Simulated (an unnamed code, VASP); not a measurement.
# Cross-check of GeS (Pnma) between VASP and the unnamed code, part 2 of 2

One calculation is typed for both programs; each brings its own data sets. How far apart do they land? The cell is taken from a series of runs on this material, whose earlier steps may have relaxed, scaled, displaced or heated it; both programs get it as it stands.

VASP 6.6.1 and the unnamed code.

So far: The starting structure; the unnamed code: single point, PBE0.

**3. VASP: single point, PBE0**

Level of this step: PBE0; plane waves and PAW (Ge_d, S) (VASP).

The same cell, functional and mesh now go to VASP, with its own data sets.

Lines of VASP's logs that name or quote its potential files are left out.

The run reads the wave functions of an earlier VASP run, which isn't shown here.

File INCAR:

```
SYSTEM = GeS
PREC = Accurate
ENCUT = 410
EDIFF = 1E-06
NELM = 100
ISMEAR = 0
SIGMA = 0.01
LREAL = .FALSE.
ALGO = Normal
LHFCALC = .TRUE.
AEXX = 0.25
GGA = PE
LASPH = .TRUE.
NBANDS = 99
PRECFOCK = Fast
LORBIT = 11
LWAVE = .FALSE.
LCHARG = .FALSE.
ISIF = 2
```

File POSCAR:

```
GeS
1.0
   10.7930140300      0.0000000000      0.0000000000
   10.7930140300      7.3291982500      0.0000000000
    0.0000000000      0.0000000000      4.4597443500
Ge S
8 8
Direct
    0.2489000000      0.6250000000      0.3647200000
    0.7489000000      0.1250000000      0.3647200000
    0.2511000000      0.8750000000      0.6352800000
    0.7511000000      0.3750000000      0.6352800000
    0.2511000000      0.3750000000      0.8647200000
    0.7511000000      0.8750000000      0.8647200000
    0.2489000000      0.1250000000      0.1352800000
    0.7489000000      0.6250000000      0.1352800000
    0.0280100000      0.6250000000      0.5028700000
    0.5280100000      0.1250000000      0.5028700000
    0.4719900000      0.8750000000      0.4971300000
    0.9719900000      0.3750000000      0.4971300000
    0.4719900000      0.3750000000      0.0028700000
    0.9719900000      0.8750000000      0.0028700000
    0.0280100000      0.1250000000      0.9971300000
    0.5280100000      0.6250000000      0.9971300000
```

File KPOINTS:

```
Automatic mesh
0
Gamma
2 1 3
0 0 0
```

The projector-augmented-wave data sets are Ge_d and S (PBE family, release 64).

Run with:

```bash
$ export OMP_NUM_THREADS=3
$ mpirun -np 1 vasp_std
```

Numbers of over 12 decimals in the logs are rounded to 6 here.

What it wrote:

```text
[banner, memory and clock lines left out]
running    1 mpi-ranks, on    1 nodes
 distrk:  each k-point on    1 cores,    1 groups
 distr:  one band on    1 cores,    1 groups
 Offloading initialized ...    1 GPUs detected
 POSCAR found type information on POSCAR GeS
 POSCAR found :  2 types and      16 ions
 LDA part: xc-table for (Slater+PW92), standard interpolation
 found WAVECAR, reading the header
 POSCAR, INCAR and KPOINTS ok, starting setup
 FFT: planning ... GRIDC
 FFT: planning ... GRID_SOFT
 FFT: planning ... GRID
 reading WAVECAR
 the WAVECAR file was read successfully
 initial charge from wavefunction
 entering main loop
       N       E                     dE             d eps       ncg     rms          rms(c)
DAV:   1    -0.966582028243E+02   -0.96658E+02   -0.44398E+00  1028   0.163E+01    0.291E+00
DAV:   2    -0.967061298017E+02   -0.47927E-01   -0.41634E-01   941   0.312E+00    0.176E+00
DAV:   3    -0.966901443460E+02    0.15985E-01   -0.34029E-02   925   0.130E+00    0.104E+00
DAV:   4    -0.966848713998E+02    0.52729E-02   -0.90548E-03   888   0.542E-01    0.617E-01
DAV:   5    -0.966839448941E+02    0.92651E-03   -0.24899E-03   960   0.207E-01    0.354E-01
DAV:   6    -0.966835926094E+02    0.35228E-03   -0.36775E-04   917   0.952E-02    0.197E-01
DAV:   7    -0.966834549697E+02    0.13764E-03   -0.12968E-04   968   0.483E-02    0.107E-01
DAV:   8    -0.966834142526E+02    0.40717E-04   -0.39544E-05   914   0.252E-02    0.611E-02
DAV:   9    -0.966833986361E+02    0.15616E-04   -0.69140E-06   749   0.146E-02    0.376E-02
DAV:  10    -0.966833921212E+02    0.65149E-05   -0.25463E-06   672   0.108E-02    0.227E-02
DAV:  11    -0.966833895734E+02    0.25479E-05   -0.13359E-06   508   0.888E-03    0.142E-02
DAV:  12    -0.966833884966E+02    0.10768E-05   -0.53368E-07   465   0.722E-03    0.895E-03
DAV:  13    -0.966833880020E+02    0.49459E-06   -0.33114E-07   465   0.583E-03
   1 F= -.96683388E+02 E0= -.96683388E+02  d E =-.780861E-80
```

Parts of OUTCAR (step 3):

```text
ion  position               nearest neighbor table
   1  0.249  0.625  0.365-  13 2.46  14 2.46   9 2.46
   2  0.749  0.125  0.365-  13 2.46  14 2.46  10 2.46
   3  0.251  0.875  0.635-  15 2.46  16 2.46  11 2.46
   4  0.751  0.375  0.635-  15 2.46  16 2.46  12 2.46
   5  0.251  0.375  0.865-   9 2.46  10 2.46  13 2.46
   6  0.751  0.875  0.865-   9 2.46  10 2.46  14 2.46
   7  0.249  0.125  0.135-  11 2.46  12 2.46  15 2.46
   8  0.749  0.625  0.135-  11 2.46  12 2.46  16 2.46
   9  0.028  0.625  0.503-   5 2.46   6 2.46   1 2.46
  10  0.528  0.125  0.503-   5 2.46   6 2.46   2 2.46
  11  0.472  0.875  0.497-   7 2.46   8 2.46   3 2.46
  12  0.972  0.375  0.497-   7 2.46   8 2.46   4 2.46
  13  0.472  0.375  0.003-   1 2.46   2 2.46   5 2.46
  14  0.972  0.875  0.003-   1 2.46   2 2.46   6 2.46
  15  0.028  0.125  0.997-   3 2.46   4 2.46   7 2.46
  16  0.528  0.625  0.997-   3 2.46   4 2.46   8 2.46

  LATTYP: Found a simple orthorhombic cell.
 ALAT       =     4.4597443500
 B/A-ratio  =     1.6434121947
 C/A-ratio  =     2.4200970242

 Subroutine GETGRP returns: Found  8 space group operations
 (whereof  2 operations were pure point group operations)

The static configuration has the point symmetry S_2 .
 The point group associated with its full space group is D_2h.

 Found      4 irreducible k-points:

   k-points           NKPTS =      4   k-points in BZ     NKDIM =      6   number of bands    NBANDS=     99

   dimension x,y,z NGX =    72 NGY =   90 NGZ =   30
   dimension x,y,z NGXF=   144 NGYF=  180 NGZF=   60

   ENCUT  =  410.0 eV  30.13 Ry    5.49 a.u.  17.82 21.54  7.36*2*pi/ulx,y,z

   NELECT =     160.0000    total number of electrons

 k-points in reciprocal lattice and weights: Automatic mesh
   0.00000000  0.00000000  0.00000000       0.167
   0.50000000  0.00000000  0.00000000       0.167
   0.00000000  0.00000000  0.33333333       0.333
   0.50000000  0.00000000  0.33333333       0.333

  exchange ACFDT corr.  =         0.00000000  see jH, gK, PRB 81, 115126

 average (electrostatic) potential at core
       1 -67.4582       2 -67.4582       3 -67.4582       4 -67.4582       5 -67.4582
       6 -67.4582       7 -67.4582       8 -67.4582       9 -83.1563      10 -83.1563
      11 -83.1563      12 -83.1563      13 -83.1563      14 -83.1563      15 -83.1563
      16 -83.1563

 E-fermi :   3.6384

 k-point     1 :       0.0000    0.0000    0.0000
  band No.  band energies     occupation
    ...
     76       2.2963      2.00000
     77       2.2963      2.00000
     78       2.5473      2.00000
     79       2.5788      2.00000
     80       3.5051      2.00000
     81       6.0939      0.00000
     82       6.3433      0.00000
     83       6.3433      0.00000
     84       6.4880      0.00000
     85       6.4880      0.00000
    ...

 k-point     2 :       0.5000    0.0000    0.0000
  band No.  band energies     occupation
    ...
     76       1.7255      2.00000
     77       2.9794      2.00000
     78       2.9795      2.00000
     79       2.9795      2.00000
     80       2.9795      2.00000
     81       6.7236      0.00000
     82       6.7236      0.00000
     83       6.7236      0.00000
     84       6.7236      0.00000
     85       7.9138      0.00000
    ...

 k-point     3 :       0.0000    0.0000    0.3333
  band No.  band energies     occupation
    ...
     76       2.3347      2.00000
     77       2.3347      2.00000
     78       2.8700      2.00000
     79       3.0604      2.00000
     80       3.4007      2.00000
     81       6.5259      0.00000
     82       6.9412      0.00000
     83       7.0165      0.00000
     84       7.1443      0.00000
     85       7.1443      0.00000
    ...

  Total       -5.2419828     -5.0956330     -5.9058896      0.0000000     -0.0000000      0.0000000
  in kB      -23.8065792    -23.1419286    -26.8217267      0.0000000     -0.0000000      0.0000000
  external PRESSURE =     -24.5900782 kB  Pullay stress =       0.0000000 kB

  energy-cutoff  :      410.00
  volume of cell :      352.78
      direct lattice vectors                 reciprocal lattice vectors
    10.793014030  0.000000000  0.000000000     0.092652525 -0.136440572  0.000000000
    10.793014030  7.329198250  0.000000000     0.000000000  0.136440572  0.000000000
     0.000000000  0.000000000  4.459744350     0.000000000  0.000000000  0.224228100

 POSITION                                       TOTAL-FORCE (eV/Angst)
 -----------------------------------------------------------------------------------
      9.43201      4.58075      1.62656        -0.212422      0.000000     -0.200973
      9.43201      0.91615      1.62656        -0.212422      0.000000     -0.200973
     12.15401      6.41305      2.83319         0.212422      0.000000      0.200973
     12.15401      2.74845      2.83319         0.212422      0.000000      0.200973
      6.75751      2.74845      3.85643         0.212422     -0.000000     -0.200973
     17.55052      6.41305      3.85643         0.212422      0.000000     -0.200973
      4.03551      0.91615      0.60331        -0.212422     -0.000000      0.200973
     14.82852      4.58075      0.60331        -0.212422      0.000000      0.200973
      7.04795      4.58075      2.24267         0.115741     -0.000000      0.212393
      7.04795      0.91615      2.24267         0.115741     -0.000000      0.212393
     14.53808      6.41305      2.21707        -0.115741     -0.000000     -0.212393
     14.53808      2.74845      2.21707        -0.115741     -0.000000     -0.212393
      9.14157      2.74845      0.01280        -0.115741     -0.000000      0.212393
     19.93459      6.41305      0.01280        -0.115741     -0.000000      0.212393
      1.65144      0.91615      4.44694         0.115741     -0.000000     -0.212393
     12.44445      4.58075      4.44694         0.115741     -0.000000     -0.212393
 -----------------------------------------------------------------------------------
    total drift:                               -0.000030      0.000000     -0.000018

  FREE ENERGIE OF THE ION-ELECTRON SYSTEM (eV)
  ---------------------------------------------------
  free  energy   TOTEN  =       -96.6833880020 eV

  energy  without entropy=      -96.6833880020  energy(sigma->0) =      -96.68338800

 total charge
# of ion       s       p       d       tot
------------------------------------------
    1        1.316   0.772  10.037  12.124
    2        1.316   0.772  10.037  12.124
    3        1.316   0.772  10.037  12.124
    4        1.316   0.772  10.037  12.124
    5        1.316   0.772  10.037  12.124
    6        1.316   0.772  10.037  12.124
    7        1.316   0.772  10.037  12.124
    8        1.316   0.772  10.037  12.124
    9        1.344   2.357   0.000   3.701
   10        1.344   2.357   0.000   3.701
   11        1.344   2.357   0.000   3.701
   12        1.344   2.357   0.000   3.701
   13        1.344   2.357   0.000   3.701
   14        1.344   2.357   0.000   3.701
   15        1.344   2.357   0.000   3.701
   16        1.344   2.357   0.000   3.701
--------------------------------------------------
tot         21.274  25.033  80.296 126.603

[... 1 further part left out ...]
```

The run ends at a pressure of -2.46 GPa, with forces up to 0.29 eV/Å.

**4. Side by side**

Known differences besides the potentials themselves: exact exchange at q = 0 is treated differently, which shows on coarse meshes; VASP keeps PBE cores, the unnamed code makes them for the functional; fixed occupations in the unnamed code, narrow Gaussian smearing in VASP; the cutoff is 420 eV in the unnamed code and 410 eV in VASP; VASP takes a coarser grid for exact exchange (PRECFOCK = Fast). Total energies have different zeros and are not compared.

The two programs side by side:

```csv
quantity,unnamed code,VASP,difference
gap on the k mesh (eV),2.541,2.589,-0.047
```

Forces on 7 of the 16 atoms, those with the largest forces and the largest differences (eV/Å; atoms numbered as in POSCAR):

```csv
atom,"unnamed code x, y, z","VASP x, y, z"
Ge1,"-0.219, 0.000, -0.213","-0.212, 0.000, -0.201"
Ge2,"-0.219, 0.000, -0.213","-0.212, 0.000, -0.201"
Ge3,"0.219, 0.000, 0.213","0.212, 0.000, 0.201"
Ge4,"0.219, 0.000, 0.213","0.212, 0.000, 0.201"
Ge5,"0.219, 0.000, -0.213","0.212, 0.000, -0.201"
Ge6,"0.219, 0.000, -0.213","0.212, 0.000, -0.201"
Ge7,"-0.219, 0.000, 0.213","-0.212, 0.000, 0.201"
```

The forces differ by 6.8 meV/Å r.m.s., which is 4.4 % of the r.m.s. force of 0.155 eV/Å (both taken over all components). A gap on the mesh is an upper bound, since the band edges may lie between its points.

**5. Results**

| Property | Result |
| --- | --- |
| r.m.s. force difference (single point, PBE0) | 6.8 meV/Å |
| difference in gap on the k mesh (single point, PBE0) | -0.047 eV |

The difference in gap on the k mesh is -0.047 eV (single point, PBE0), within the 0.08 eV picked in this series as the mark of a large difference. How closely two codes agree says nothing of how well the functional describes the real material.

[Lines on the potential files, build, host, timing and source positions are cut from VASP's logs without a mark.]

[Logs are printed without paths, hosts, clocks, repeated set-up lines and the standing remarks that a program may print on its own settings, such as how far it seeks lower states.]

[Hosts, paths, dates, database ids (printed as entryN), source tags and the programs' standing remarks are cut or masked in the printed files.]

[VASP runs that did not converge can be left out without a line of their own.]
